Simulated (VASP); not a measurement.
# Hf7NO16 (a cell with a defect) in VASP: a series of runs

Aim: see how the results for Hf7NO16 (a cell with a defect) move with the level of theory and the settings. Levels: PBE, LDA. Tasks: single point.

Everything below comes from runs of VASP 6.6.1. Logs are shortened: lines on timing, memory, paths and dates and some standing lists are left out, and cuts for length are marked.

## (1) The cell of the first run

The cell holds a defect, 24 atoms: a = 7.192 Å, b = 7.352 Å, c = 7.330 Å, α = 58.66°, β = 60.82°, γ = 60.52°.

## (2) Single point, PBE

The input, INCAR:

```
PREC = Accurate
ENCUT = 520
EDIFF = 1E-6
ISMEAR = -1
SIGMA = 0.01
LREAL = False
LASPH = True
NELM = 120
ALGO = Normal
ISIF = 2
LWAVE = False
LCHARG = False
GGA = PE
NELECT = 172.0
NBANDS = 104
GGA_COMPAT = False
```

The input, KPOINTS:

```
Automatic mesh
0
Gamma
  1 1 1
```

The input, POSCAR:

```
Hf7NO16
1.0
    0.0000000000      5.0697034780      5.1017273329
    5.2943205230      0.0000000000      5.1017273329
    5.2943205230      5.0697034780      0.0000000000
Hf N O
7 1 16
Direct
    0.2550153471      0.0310290095      0.0121876811
    0.2910832622      0.4743938623      0.9951689829
    0.8141905499      0.9780179984      0.4828896014
    0.2080307455      0.0645072783      0.4855571505
    0.7402913663      0.5323739272     -0.0190737135
    0.2646052612      0.4892663149      0.4806515509
    0.7780846948      1.0282670805      0.9473047757
    0.5636862494      0.6365544967      0.4205874595
    0.0014488293      0.3062049416      0.1115920005
    0.5300955428      0.7462743380      0.5298161889
    0.3427628662      0.3544878908      0.7690434682
    0.9212750063      0.9621624727      0.1668960517
    0.1457541477      0.4006423766      0.3331833752
    0.6234304344      0.9000850081      0.8441825611
    0.3801927417      0.6606111634      0.1030899457
    0.8730487217      0.1466122980      0.5936695857
    0.1716852025      0.8562087239      0.3905545985
    0.6480025731      0.3661262465      0.9077291991
    0.4308342817      0.0897880942      0.1496911539
    0.9186751621      0.6166850177      0.6510892425
    0.1820483323      0.1285426307      0.7331251001
    0.7060150844      0.6738747924      0.2294035128
    0.0708429631      0.7651355145      0.8663716213
    0.5570188833      0.2457708623      0.3884500590
```

Potentials or basis: VASP PAW PBE potentials, release 64 (Hf_pv, N, O).

Launch:

```sh
$ cat potpaw_PBE.64/Hf_pv/POTCAR potpaw_PBE.64/N/POTCAR potpaw_PBE.64/O/POTCAR > POTCAR
$ mpirun -np 1 vasp_gam > vasp.out
```

OUTCAR:

```text
PREC = Accurate
   ENCUT = 520
   EDIFF = 1E-6
   ISMEAR = -1
   LREAL = False
   LASPH = True
   NELM = 120
   ISIF = 2
   GGA = PE
   NELECT = 172.0

 ion  position               nearest neighbor table
   1  0.255  0.031  0.012-  21 2.03   9 2.13  15 2.23  14 2.24  19 2.24  17 2.27  11 2.28  12 2.29
                             2 3.33   3 3.36   4 3.45   7 3.55   6 3.58   5 3.63   6 3.66   7 3.70
   2  0.291  0.474  0.995-  23 2.00  13 2.04  11 2.06  18 2.13  19 2.30  15 2.32   9 2.51   4 3.28
                             1 3.33   5 3.41   7 3.44   6 3.53   6 3.81   5 3.82
   3  0.814  0.978  0.483-  24 2.01  16 2.07  12 2.10  17 2.13  20 2.16  14 2.21   9 2.80   4 3.20
                             1 3.36   5 3.42   6 3.46   7 3.48   5 3.82
   4  0.208  0.065  0.486-  16 2.00  21 2.01  13 2.02  17 2.14  19 2.15  10 2.36  23 2.58   3 3.20
                             7 3.28   2 3.28   6 3.32   1 3.45
   5  0.740  0.532  0.981-  18 2.01  20 2.02   9 2.06  15 2.15  14 2.19  22 2.40  24 2.73   2 3.41
                             3 3.42   6 3.59   1 3.63   7 3.66   7 3.71   1 3.72   6 3.78   2 3.82
   6  0.265  0.489  0.481-  11 2.05  24 2.06  13 2.12  20 2.13  17 2.23  15 2.26  21 2.49   8 2.62
                             4 3.32   3 3.46   2 3.53   1 3.58   5 3.59   1 3.66   5 3.78   2 3.81
   7  0.778  0.028  0.947-  12 2.05  18 2.09  16 2.11  23 2.12  19 2.15  14 2.30  22 2.45  21 2.81
                             4 3.28   2 3.44   3 3.48   1 3.55   5 3.66   1 3.70   5 3.71
   8  0.564  0.637  0.421-  22 1.25  10 1.28   6 2.62
   9  0.001  0.306  0.112-   5 2.06   1 2.13   2 2.51   3 2.80
  10  0.530  0.746  0.530-   8 1.28   4 2.36
  11  0.343  0.354  0.769-   6 2.05   2 2.06   1 2.28
  12  0.921  0.962  0.167-   7 2.05   3 2.10   1 2.29
  13  0.146  0.401  0.333-   4 2.02   2 2.04   6 2.12
  14  0.623  0.900  0.844-   5 2.19   3 2.21   1 2.24   7 2.30
  15  0.380  0.661  0.103-   5 2.15   1 2.23   6 2.26   2 2.32
  16  0.873  0.147  0.594-   4 2.00   3 2.07   7 2.11
  17  0.172  0.856  0.391-   3 2.13   4 2.14   6 2.23   1 2.27
  18  0.648  0.366  0.908-   5 2.01   7 2.09   2 2.13
  19  0.431  0.090  0.150-   7 2.15   4 2.15   1 2.24   2 2.30
  20  0.919  0.617  0.651-   5 2.02   6 2.13   3 2.16
  21  0.182  0.129  0.733-   4 2.01   1 2.03   6 2.49   7 2.81
  22  0.706  0.674  0.229-   8 1.25   5 2.40   7 2.45
  23  0.071  0.765  0.866-   2 2.00   7 2.12   4 2.58
  24  0.557  0.246  0.388-   3 2.01   6 2.06   5 2.73

  LATTYP: Found a face centered orthorhombic cell.
 ALAT       =    10.1394069560
 B/A-ratio  =     1.0063167116
 C/A-ratio  =     1.0443057559

  Lattice vectors:

 A1 = (  -5.2943205230,   0.0000000000,  -5.1017273329)
 A2 = (  -5.2943205230,   5.0697034780,   0.0000000000)
 A3 = (   0.0000000000,   5.0697034780,  -5.1017273329)

Analysis of symmetry for initial positions (statically):
=====================================================================
 Subroutine PRICEL returns:
 Original cell was already a primitive cell.

 Routine SETGRP: Setting up the symmetry group for a
 face centered orthorhombic supercell.

 Subroutine GETGRP returns: Found  1 space group operations
 (whereof  1 operations were pure point group operations)
 out of a pool of  8 trial point group operations.

The static configuration has the point symmetry C_1 .

Analysis of symmetry for dynamics (positions and initial velocities):
=====================================================================
 Subroutine PRICEL returns:
 Original cell was already a primitive cell.

 Routine SETGRP: Setting up the symmetry group for a
 face centered orthorhombic supercell.

 Subroutine GETGRP returns: Found  1 space group operations
 (whereof  1 operations were pure point group operations)
 out of a pool of  8 trial point group operations.

The dynamic configuration has the point symmetry C_1 .

 Subroutine INISYM returns: Found  1 space group operations
 (whereof  1 operations are pure point group operations),
 and found     1 'primitive' translations

----------------------------------------------------------------------------------------

                                     Primitive cell

  volume of cell :     273.8672

  direct lattice vectors                    reciprocal lattice vectors
     0.000000000  5.069703478  5.101727333    -0.094440825  0.098625098  0.098006022
     5.294320523  0.000000000  5.101727333     0.094440825 -0.098625098  0.098006022
     5.294320523  5.069703478  0.000000000     0.094440825  0.098625098 -0.098006022

  length of vectors
     7.192323347  7.352377274  7.330192573     0.168080813  0.168080813  0.168080813

  position of ions in fractional coordinates (direct lattice)
     0.255015347  0.031029010  0.012187681
     0.291083262  0.474393862  0.995168983
     0.814190550  0.978017998  0.482889601
     0.208030745  0.064507278  0.485557151
     0.740291366  0.532373927  0.980926287
     0.264605261  0.489266315  0.480651551
[... 16 lines left out ...]
     0.070842963  0.765135515  0.866371621
     0.557018883  0.245770862  0.388450059

  ion indices of the primitive-cell ions
   primitive index   ion index
                 1           1
                 2           2
                 3           3
                 4           4
                 5           5
                 6           6
[... 16 lines left out ...]
                23          23
                24          24

----------------------------------------------------------------------------------------

 KPOINTS: Automatic mesh

Automatic generation of k-mesh.
 Grid dimensions read from file:
 generate k-points for:    1    1    1

 Generating k-lattice:

  Cartesian coordinates                     Fractional coordinates (reciprocal lattice)
    -0.094440825  0.098625098  0.098006022     1.000000000  0.000000000  0.000000000
     0.094440825 -0.098625098  0.098006022     0.000000000  1.000000000  0.000000000
     0.094440825  0.098625098 -0.098006022     0.000000000  0.000000000  1.000000000

  Length of vectors
     0.168080813  0.168080813  0.168080813

  Shift w.r.t. Gamma in fractional coordinates (k-lattice)
     0.000000000  0.000000000  0.000000000

 Subroutine IBZKPT returns following result:
 ===========================================

 Found      1 irreducible k-points:

 Following reciprocal coordinates:
            Coordinates               Weight
  0.000000  0.000000  0.000000      1.000000
   k-points           NKPTS =      1   k-points in BZ     NKDIM =      1   number of bands    NBANDS=    104
   number of dos      NEDOS =    301   number of ions     NIONS =     24
   total plane-waves  NPLWV = 169344
   dimension x,y,z NGX =    54 NGY =   56 NGZ =   56
   dimension x,y,z NGXF=   108 NGYF=  112 NGZF=  112
   ions per type =               7   1  16
   NGX,Y,Z   is equivalent  to a cutoff of  12.48, 12.66, 12.70 a.u.
   NGXF,Y,Z  is equivalent  to a cutoff of  24.96, 25.32, 25.40 a.u.
 SYSTEM =  unknown system
   PREC   = accura    normal or accurate (medium, high low for compatibility)
   ISTART =      0    job   : 0-new  1-cont  2-samecut
   ICHARG =      2    charge: 1-file 2-atom 10-const
   ISPIN  =      1    spin polarized calculation?
   LNONCOLLINEAR =      F non collinear calculations
   LSORBIT =      F    spin-orbit coupling
   LASPH  =      T    aspherical Exc in radial PAW
   ENCUT  =  520.0 eV  38.22 Ry    6.18 a.u.  13.37 13.67 13.63*2*pi/ulx,y,z
   NELM   =    120;   NELMIN=  2; NELMDL= -5     # of ELM steps
   EDIFF  = 0.1E-05   stopping-criterion for ELM
   LREAL  =      F    real-space projection
   EDIFFG = 0.1E-04   stopping-criterion for IOM
   NSW    =      0    number of steps for IOM
   IBRION =     -1    ionic relax: 0-MD 1-quasi-New 2-CG
   NFREE  =      0    steps in history (QN), initial steepest desc. (CG)
   ISIF   =      2    stress and relaxation
   ISYM   =      2    0-nonsym 1-usesym 2-fastsym
   POTIM  = 0.5000    time-step for ionic-motion
   TEBEG  =    0.0;   TEEND  =   0.0 temperature during run
   PSTRESS=    0.0 pullay stress
   NELECT =     172.0000    total number of electrons
   NUPDOWN=      -1.0000    fix difference up-down
   EMIN   =  10.00;   EMAX   =-10.00  energy-range for DOS
   EFERMI =   0.00;   METHOD = LEGACY
   ISMEAR =    -1;   SIGMA  =   0.01  broadening in eV -4-tet -1-fermi 0-gaus
   EFERMI_NEDOS =   21; number of points for ismear=-14 and -15
   IALGO  =     38    algorithm
   IMIX   =      4    mixing-type and parameters
     AMIX     =   0.40;   BMIX     =  1.00
     AMIX_MAG =   1.60;   BMIX_MAG =  1.00
  volume/ion in A,a.u.               =      11.41        77.01
  Fermi-wavevector in a.u.,A,eV,Ry     =   1.401967  2.649333 26.742388  1.965510
  Thomas-Fermi vector in A             =   2.524775
   LORBIT       =      0    0 simple, 1 ext, 2 COOP (PROOUT), +10 PAW based schemes
   GGA     = PE    functional components
   LHFCALC =     F    Hartree Fock is set to
   AEXX    =    0.0000 exact exchange contribution
   IVDW    =     0    specifies the selected vdW correction
   LEPSILON=     F    determine dielectric tensor
   LRPA    =     F    only Hartree local field effects (RPA)
 non-spin polarized calculation
  energy-cutoff  :      520.00
  volume of cell :      273.87
 maximum number of plane-waves:      3694
 NGX is ok and might be reduce to    54
   NGX = 27   NGY = 27   NGZ = 27

 number of electron     172.0000005 magnetization

 Free energy of the ion-electron system (eV)
  ---------------------------------------------------
  ext. energy  EPLUGINS =         0.00000000
  ---------------------------------------------------
  free energy    TOTEN  =      -225.02115416 eV

  energy without entropy =     -225.02115416  energy(sigma->0) =     -225.02115416

 E-fermi :   3.2654     XC(G=0): -11.3278

 val. band max:        2.9346286873   @ k =   0.0000   0.0000   0.0000
 cond. band min:       4.7005833947   @ k =   0.0000   0.0000   0.0000
 fundamental gap:      1.7659547073
 Fermi energy:         3.2653929199

 k-point     1 :       0.0000    0.0000    0.0000
  band No.  band energies     occupation
      1     -26.9161      2.00000
      2     -26.8704      2.00000
      3     -26.8271      2.00000
      4     -26.7947      2.00000
      5     -26.7392      2.00000
      6     -26.7310      2.00000
[... 90 lines left out ...]
     97       8.6689      0.00000
     98       8.8039      0.00000
 [bands above 98 left out]

------------------------ aborting loop because EDIFF is reached ----------------------------------------

  FORCE on cell =-STRESS in cart. coord.  units (eV):
  Direction    XX          YY          ZZ          XY          YZ          ZX
  --------------------------------------------------------------------------------------
  -------------------------------------------------------------------------------------
  Total        3.7368248     -0.6724989     14.8595506      2.4636640      1.8515245     -2.0856279
  in kB       21.8611646     -3.9342515     86.9313109     14.4129221     10.8317848    -12.2013358
  external PRESSURE =      34.9527413 kB  Pullay stress =       0.0000000 kB

 VOLUME and BASIS-vectors are now :
 -----------------------------------------------------------------------------
  energy-cutoff  :      520.00
  volume of cell :      273.87
      direct lattice vectors                 reciprocal lattice vectors
     0.000000000  5.069703478  5.101727333    -0.094440825  0.098625098  0.098006022
     5.294320523  0.000000000  5.101727333     0.094440825 -0.098625098  0.098006022
     5.294320523  5.069703478  0.000000000     0.094440825  0.098625098 -0.098006022

 POSITION                                       TOTAL-FORCE (eV/Angst)
 -----------------------------------------------------------------------------------
      0.22880      1.35464      1.45932         0.091310     -0.118862      0.187732
      7.78034      6.52092      3.90526        -0.067698      0.007559     -0.241524
      7.73451      6.57581      9.14336        -0.000416      0.072341      0.245997
      2.91222      3.51628      1.39041        -0.019736     -0.280155      0.102928
      8.01190      8.72606      6.49279        -0.158815     -0.239362     -0.029325
      5.13506      3.77823      3.84605        -0.269891     -0.103678     -0.250964
[... 16 lines left out ...]
      8.63772      4.75140      4.26493         0.022268      0.075659     -0.025030
      3.35777      4.79325      4.09561         0.107357     -0.029904      0.093788
 -----------------------------------------------------------------------------------
    total drift:                                0.000246     -0.000687     -0.000581

  FREE ENERGIE OF THE ION-ELECTRON SYSTEM (eV)
  ---------------------------------------------------
  free  energy   TOTEN  =      -225.0211541619 eV

  energy  without entropy=     -225.0211541619  energy(sigma->0) =     -225.02115416
```

Run time: 74 s. Hardware: 1 thread of AMD EPYC 7R43 (Zen 3), shared host; peak memory 0.35 GiB.

Results:

```
Free energy   : -225.0212 eV
Largest force : 0.464 eV/Å
```

Forces on the atoms (eV/Å):
```
Hf   0.091 -0.119  0.188
Hf  -0.068  0.008 -0.242
Hf   0.000  0.072  0.246
Hf  -0.020 -0.280  0.103
Hf  -0.159 -0.239 -0.029
Hf  -0.270 -0.104 -0.251
Hf  -0.157 -0.023  0.386
N   -0.107 -0.021 -0.298
O   -0.020  0.037  0.023
O    0.388 -0.006  0.063
O    0.218 -0.114  0.122
O    0.181 -0.127 -0.238
O   -0.102  0.274  0.150
O   -0.014  0.101 -0.071
O   -0.009 -0.037  0.054
O    0.020  0.166 -0.236
O    0.065  0.058 -0.039
O    0.079  0.224 -0.182
O    0.128 -0.101 -0.042
O    0.087  0.145  0.061
O   -0.100  0.174 -0.094
O   -0.362 -0.133  0.258
O    0.022  0.076 -0.025
O    0.107 -0.030  0.094
```

Levels at points of the mesh, in eV from the Fermi level:
| k point | band 84 | band 85 | band 86 | band 87 | band 88 | band 89 |
| --- | --- | --- | --- | --- | --- | --- |
| (0.00, 0.00, 0.00) | -0.58 | -0.46 | -0.33 | 1.44 | 4.20 | 4.53 |

Caveat: the k points lie up to 1.06 Å⁻¹ apart; the cell carries a net charge on a neutralising background, which shifts energy and pressure; the cell is charged against a uniform background, so pressure and absolute levels hang on convention; the standard files for N, O and F lose accuracy on very short bonds; spin-orbit coupling is left out, which moves the levels of the heavy elements.

(Part 1 of 3 ends here.)
